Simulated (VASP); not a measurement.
Input of a VASP 6.6.1 run:

INCAR

```
  PREC = Accurate
  ENCUT = 520
  EDIFF = 1E-6
  ISMEAR = 0
  SIGMA = 0.1
  LREAL = F
  LASPH = T
  NELM = 100
  ALGO = Normal
  ISIF = 2
  LWAVE = F
  LCHARG = F
  GGA = PE
  NBANDS = 22
```

File KPOINTS:

```
Automatic mesh
0
Gamma
  6 6 6
```

POSCAR

```
GeBi
1.0
    0.0000000000      3.0324935895      3.0324935895
    3.0324935895      0.0000000000      3.0324935895
    3.0324935895      3.0324935895      0.0000000000
Ge Bi
1 1
Direct
    0.0000000000      0.0000000000      0.0000000000
    0.5000000000      0.5000000000      0.5000000000
```

Potentials or basis: VASP PAW PBE potentials, release 64 (Ge_d, Bi_d).

Run with:

```bash
$ cat potpaw_PBE.64/Ge_d/POTCAR potpaw_PBE.64/Bi_d/POTCAR > POTCAR
$ mpirun -np 1 vasp_std > vasp.out
```

(1) Estimate the pressure.

(2) Estimate the band gap on the k mesh.

Results:

(1) -1.5 GPa.

(2) none (metal or under the smearing width).

Caveat: spin-orbit coupling is left out, which moves the levels of the heavy elements.

Cost: the PBE single point behind this (2 atoms in its input) took 6.4 s of wall time on one MPI rank of Intel Xeon 6975P-C (Granite Rapids). The host was shared, so the time is rough.
